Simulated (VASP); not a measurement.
# LaTe (Fm-3m) in VASP: a series of runs, part 2 of 3

VASP 6.6.1. The steps go on from the part before.

### 4 Single point, PBEsol+D3(BJ)

This run uses another cell than the first one, of 32.64 Å³/atom, 1.105 times its volume.

Input file INCAR:

```
SYSTEM = LaTe
PREC     = Accurate       ! precision mode
ENCUT    = 520            ! plane-wave cutoff, eV
EDIFF    = 1E-7           ! SCF threshold, eV
ISMEAR   = -4             ! smearing method
SIGMA    = 0.1            ! smearing width, eV
LREAL    = .False.        ! projectors in reciprocal space
LASPH    = .True.         ! aspherical terms in the spheres
NELM     = 60             ! most SCF steps
ALGO     = Normal         ! electronic algorithm
ISIF     = 2              ! what is computed and relaxed
LWAVE    = .False.        ! write WAVECAR
LCHARG   = .False.        ! write CHGCAR
GGA      = PS             ! functional
IVDW     = 12             ! dispersion correction
NBANDS   = 16             ! bands
```

Input file KPOINTS:

```
Automatic mesh
0
Gamma
  12 12 12
  0 0 0
```

Input file POSCAR:

```
LaTe
1.0
    0.0000000000      3.1958046680      3.1958046680
    3.1958046680      0.0000000000      3.1958046680
    3.1958046680      3.1958046680      0.0000000000
La Te
1 1
Direct
    0.0000000000      0.0000000000      0.0000000000
    0.5000000000      0.5000000000      0.5000000000
```

Potentials or basis: VASP PAW PBE potentials, release 64 (La, Te).

Command:

```
cat potpaw_PBE.64/La/POTCAR potpaw_PBE.64/Te/POTCAR > POTCAR
mpirun -np 1 vasp_std > vasp.out
```

OUTCAR:

```text
SYSTEM = LaTe
   PREC = Accurate
   ENCUT = 520
   EDIFF = 1E-7
   ISMEAR = -4
   LREAL = .False.
   LASPH = .True.
   NELM = 60
   ISIF = 2
   GGA = PS
   IVDW = 12
 IVDW          = 12

 ion  position               nearest neighbor table
   1  0.000  0.000  0.000-   2 3.20   2 3.20   2 3.20   2 3.20   2 3.20   2 3.20
   2  0.500  0.500  0.500-   1 3.20   1 3.20   1 3.20   1 3.20   1 3.20   1 3.20

  LATTYP: Found a face centered cubic cell.
 ALAT       =     6.3916093360

  Lattice vectors:

 A1 = (   0.0000000000,   3.1958046680,   3.1958046680)
 A2 = (   3.1958046680,   0.0000000000,   3.1958046680)
 A3 = (   3.1958046680,   3.1958046680,   0.0000000000)

Analysis of symmetry for initial positions (statically):
=====================================================================
 Subroutine PRICEL returns:
 Original cell was already a primitive cell.

 Routine SETGRP: Setting up the symmetry group for a
 face centered cubic supercell.

 Subroutine GETGRP returns: Found 48 space group operations
 (whereof 48 operations were pure point group operations)
 out of a pool of 48 trial point group operations.

The static configuration has the point symmetry O_h .

Analysis of symmetry for dynamics (positions and initial velocities):
=====================================================================
 Subroutine PRICEL returns:
 Original cell was already a primitive cell.

 Routine SETGRP: Setting up the symmetry group for a
 face centered cubic supercell.

 Subroutine GETGRP returns: Found 48 space group operations
 (whereof 48 operations were pure point group operations)
 out of a pool of 48 trial point group operations.

The dynamic configuration has the point symmetry O_h .

 Subroutine INISYM returns: Found 48 space group operations
 (whereof 48 operations are pure point group operations),
 and found     1 'primitive' translations

----------------------------------------------------------------------------------------

                                     Primitive cell

  volume of cell :      65.2786

  direct lattice vectors                    reciprocal lattice vectors
     0.000000000  3.195804668  3.195804668    -0.156455119  0.156455119  0.156455119
     3.195804668  0.000000000  3.195804668     0.156455119 -0.156455119  0.156455119
     3.195804668  3.195804668  0.000000000     0.156455119  0.156455119 -0.156455119

  length of vectors
     4.519550304  4.519550304  4.519550304     0.270988215  0.270988215  0.270988215

  position of ions in fractional coordinates (direct lattice)
     0.000000000  0.000000000  0.000000000
     0.500000000  0.500000000  0.500000000

  ion indices of the primitive-cell ions
   primitive index   ion index
                 1           1
                 2           2

----------------------------------------------------------------------------------------

 KPOINTS: Automatic mesh

Automatic generation of k-mesh.
 Grid dimensions read from file:
 generate k-points for:   12   12   12

 Generating k-lattice:

  Cartesian coordinates                     Fractional coordinates (reciprocal lattice)
    -0.013037927  0.013037927  0.013037927     0.083333333  0.000000000  0.000000000
     0.013037927 -0.013037927  0.013037927     0.000000000  0.083333333  0.000000000
     0.013037927  0.013037927 -0.013037927     0.000000000  0.000000000  0.083333333

  Length of vectors
     0.022582351  0.022582351  0.022582351

  Shift w.r.t. Gamma in fractional coordinates (k-lattice)
     0.000000000  0.000000000  0.000000000

 TETIRR: Found    247 inequivalent tetrahedra from    10368

 Subroutine IBZKPT returns following result:
 ===========================================

 Found     72 irreducible k-points:

 Following reciprocal coordinates:
            Coordinates               Weight
  0.000000  0.000000  0.000000      1.000000
  0.083333  0.000000  0.000000      8.000000
  0.166667  0.000000  0.000000      8.000000
  0.250000  0.000000  0.000000      8.000000
  0.333333  0.000000  0.000000      8.000000
  0.416667  0.000000  0.000000      8.000000
[... 16 lines left out ...]
  0.500000  0.166667  0.000000     24.000000
 -0.416667  0.166667  0.000000     24.000000
 [... further k-points ...]
   k-points           NKPTS =     72   k-points in BZ     NKDIM =     72   number of bands    NBANDS=     16
   number of dos      NEDOS =    301   number of ions     NIONS =      2
   total plane-waves  NPLWV =  46656
   dimension x,y,z NGX =    36 NGY =   36 NGZ =   36
   dimension x,y,z NGXF=    72 NGYF=   72 NGZF=   72
   ions per type =               1   1
   NGX,Y,Z   is equivalent  to a cutoff of  13.24, 13.24, 13.24 a.u.
   NGXF,Y,Z  is equivalent  to a cutoff of  26.48, 26.48, 26.48 a.u.
 SYSTEM =  LaTe
   PREC   = accura    normal or accurate (medium, high low for compatibility)
   ISTART =      0    job   : 0-new  1-cont  2-samecut
   ICHARG =      2    charge: 1-file 2-atom 10-const
   ISPIN  =      1    spin polarized calculation?
   LNONCOLLINEAR =      F non collinear calculations
   LSORBIT =      F    spin-orbit coupling
   LASPH  =      T    aspherical Exc in radial PAW
   ENCUT  =  520.0 eV  38.22 Ry    6.18 a.u.   8.40  8.40  8.40*2*pi/ulx,y,z
   NELM   =     60;   NELMIN=  2; NELMDL= -5     # of ELM steps
   EDIFF  = 0.1E-06   stopping-criterion for ELM
   LREAL  =      F    real-space projection
   EDIFFG = 0.1E-05   stopping-criterion for IOM
   NSW    =      0    number of steps for IOM
   IBRION =     -1    ionic relax: 0-MD 1-quasi-New 2-CG
   NFREE  =      0    steps in history (QN), initial steepest desc. (CG)
   ISIF   =      2    stress and relaxation
   ISYM   =      2    0-nonsym 1-usesym 2-fastsym
   POTIM  = 0.5000    time-step for ionic-motion
   TEBEG  =    0.0;   TEEND  =   0.0 temperature during run
   PSTRESS=    0.0 pullay stress
   NELECT =      17.0000    total number of electrons
   NUPDOWN=      -1.0000    fix difference up-down
   EMIN   =  10.00;   EMAX   =-10.00  energy-range for DOS
   EFERMI =   0.00;   METHOD = LEGACY
   ISMEAR =    -4;   SIGMA  =   0.10  broadening in eV -4-tet -1-fermi 0-gaus
   EFERMI_NEDOS =   21; number of points for ismear=-14 and -15
   IALGO  =     38    algorithm
   IMIX   =      4    mixing-type and parameters
     AMIX     =   0.40;   BMIX     =  1.00
     AMIX_MAG =   1.60;   BMIX_MAG =  1.00
  volume/ion in A,a.u.               =      32.64       220.26
  Fermi-wavevector in a.u.,A,eV,Ry     =   1.045444  1.975603 14.870540  1.092954
  Thomas-Fermi vector in A             =   2.180240
   LORBIT       =      0    0 simple, 1 ext, 2 COOP (PROOUT), +10 PAW based schemes
   GGA     = PS    functional components
   LHFCALC =     F    Hartree Fock is set to
   AEXX    =    0.0000 exact exchange contribution
   IVDW    =    12    specifies the selected vdW correction
   LEPSILON=     F    determine dielectric tensor
   LRPA    =     F    only Hartree local field effects (RPA)
 non-spin polarized calculation
 Fermi weights with tetrahedron method witout Bloechl corrections
  energy-cutoff  :      520.00
  volume of cell :       65.28
 maximum number of plane-waves:      1807
 NGX is ok and might be reduce to    36
   NGX = 17   NGY = 17   NGZ = 17

 number of electron      16.9999999 magnetization

 Free energy of the ion-electron system (eV)
  ---------------------------------------------------
  ext. energy  EPLUGINS =         0.00000000
  ---------------------------------------------------
  free energy    TOTEN  =       -12.04281332 eV

  energy without entropy =      -12.04281332  energy(sigma->0) =      -12.04281332

 E-fermi :   8.4268     XC(G=0):  -9.7705

 val. band max:        8.4782858283   @ k =  -0.1667   0.0833   0.0000
 cond. band min:       8.3816739550   @ k =   0.0000   0.0000   0.0000
 fundamental gap:     -0.0966118734
 Fermi energy:         8.4268333322

 k-point     1 :       0.0000    0.0000    0.0000
  band No.  band energies     occupation
      1     -24.9246      2.00000
      2      -8.5955      2.00000
      3      -8.5955      2.00000
      4      -8.5955      2.00000
      5      -3.9383      2.00000
      6       6.1494      2.00000
[... 8 lines left out ...]
     15      10.1050      0.00000
     16      10.1073      0.00000
[... 419 lines left out ...]
 k-point    24 :      -0.4167    0.1667    0.0000
  band No.  band energies     occupation
      1     -24.8965      2.00000
      2      -9.0578      2.00000
      3      -8.6875      2.00000
      4      -8.6261      2.00000
      5      -2.9226      2.00000
      6       3.4599      2.00000
[... 8 lines left out ...]
     15      10.0841      0.00000
     16      10.5070      0.00000

 [... further k-points ...]

------------------------ aborting loop because EDIFF is reached ----------------------------------------

 Edisp (eV)   -0.99819

 E8    (eV) :    -0.7330

  FORCE on cell =-STRESS in cart. coord.  units (eV):
  Direction    XX          YY          ZZ          XY          YZ          ZX
  --------------------------------------------------------------------------------------
  -------------------------------------------------------------------------------------
  Total      -1.01710    -1.01710    -1.01710     0.00000    -0.00000     0.00000
  in kB     -24.96337   -24.96337   -24.96337     0.00000    -0.00000     0.00000
  external pressure =      -24.96 kB  Pullay stress =        0.00 kB

 VOLUME and BASIS-vectors are now :
 -----------------------------------------------------------------------------
  energy-cutoff  :      520.00
  volume of cell :       65.28
      direct lattice vectors                 reciprocal lattice vectors
     0.000000000  3.195804668  3.195804668    -0.156455119  0.156455119  0.156455119
     3.195804668  0.000000000  3.195804668     0.156455119 -0.156455119  0.156455119
     3.195804668  3.195804668  0.000000000     0.156455119  0.156455119 -0.156455119

 POSITION                                       TOTAL-FORCE (eV/Angst)
 -----------------------------------------------------------------------------------
      0.00000      0.00000      0.00000         0.000000      0.000000     -0.000000
      3.19580      3.19580      3.19580         0.000000      0.000000      0.000000
 -----------------------------------------------------------------------------------
    total drift:                                0.000000      0.000000      0.000000

  FREE ENERGIE OF THE ION-ELECTRON SYSTEM (eV)
  ---------------------------------------------------
  free  energy   TOTEN  =       -13.0410014297 eV

  energy  without entropy=      -13.0410014297  energy(sigma->0) =      -13.04100143
```

Wall time 98 s (1 thread of AMD EPYC 7R43 (Zen 3), shared host); peak memory 0.24 GiB.

What came out:

| Quantity | Value |
| --- | --- |
| Free energy | -13.0410 eV |
| Pressure | -2.5 GPa |
| Band gap on the k mesh | none (metal or under the smearing width) |
| Dispersion energy per atom | -0.499 eV |

Caveat: three body term missing; the PAW data sets were made with another functional, which shifts forces and pressure a little; pairwise dispersion overbinds metals, which lowers pressure and volume. Spin-orbit coupling is left out, which matters for the levels of La, Te.

[end of part 2 of 3]
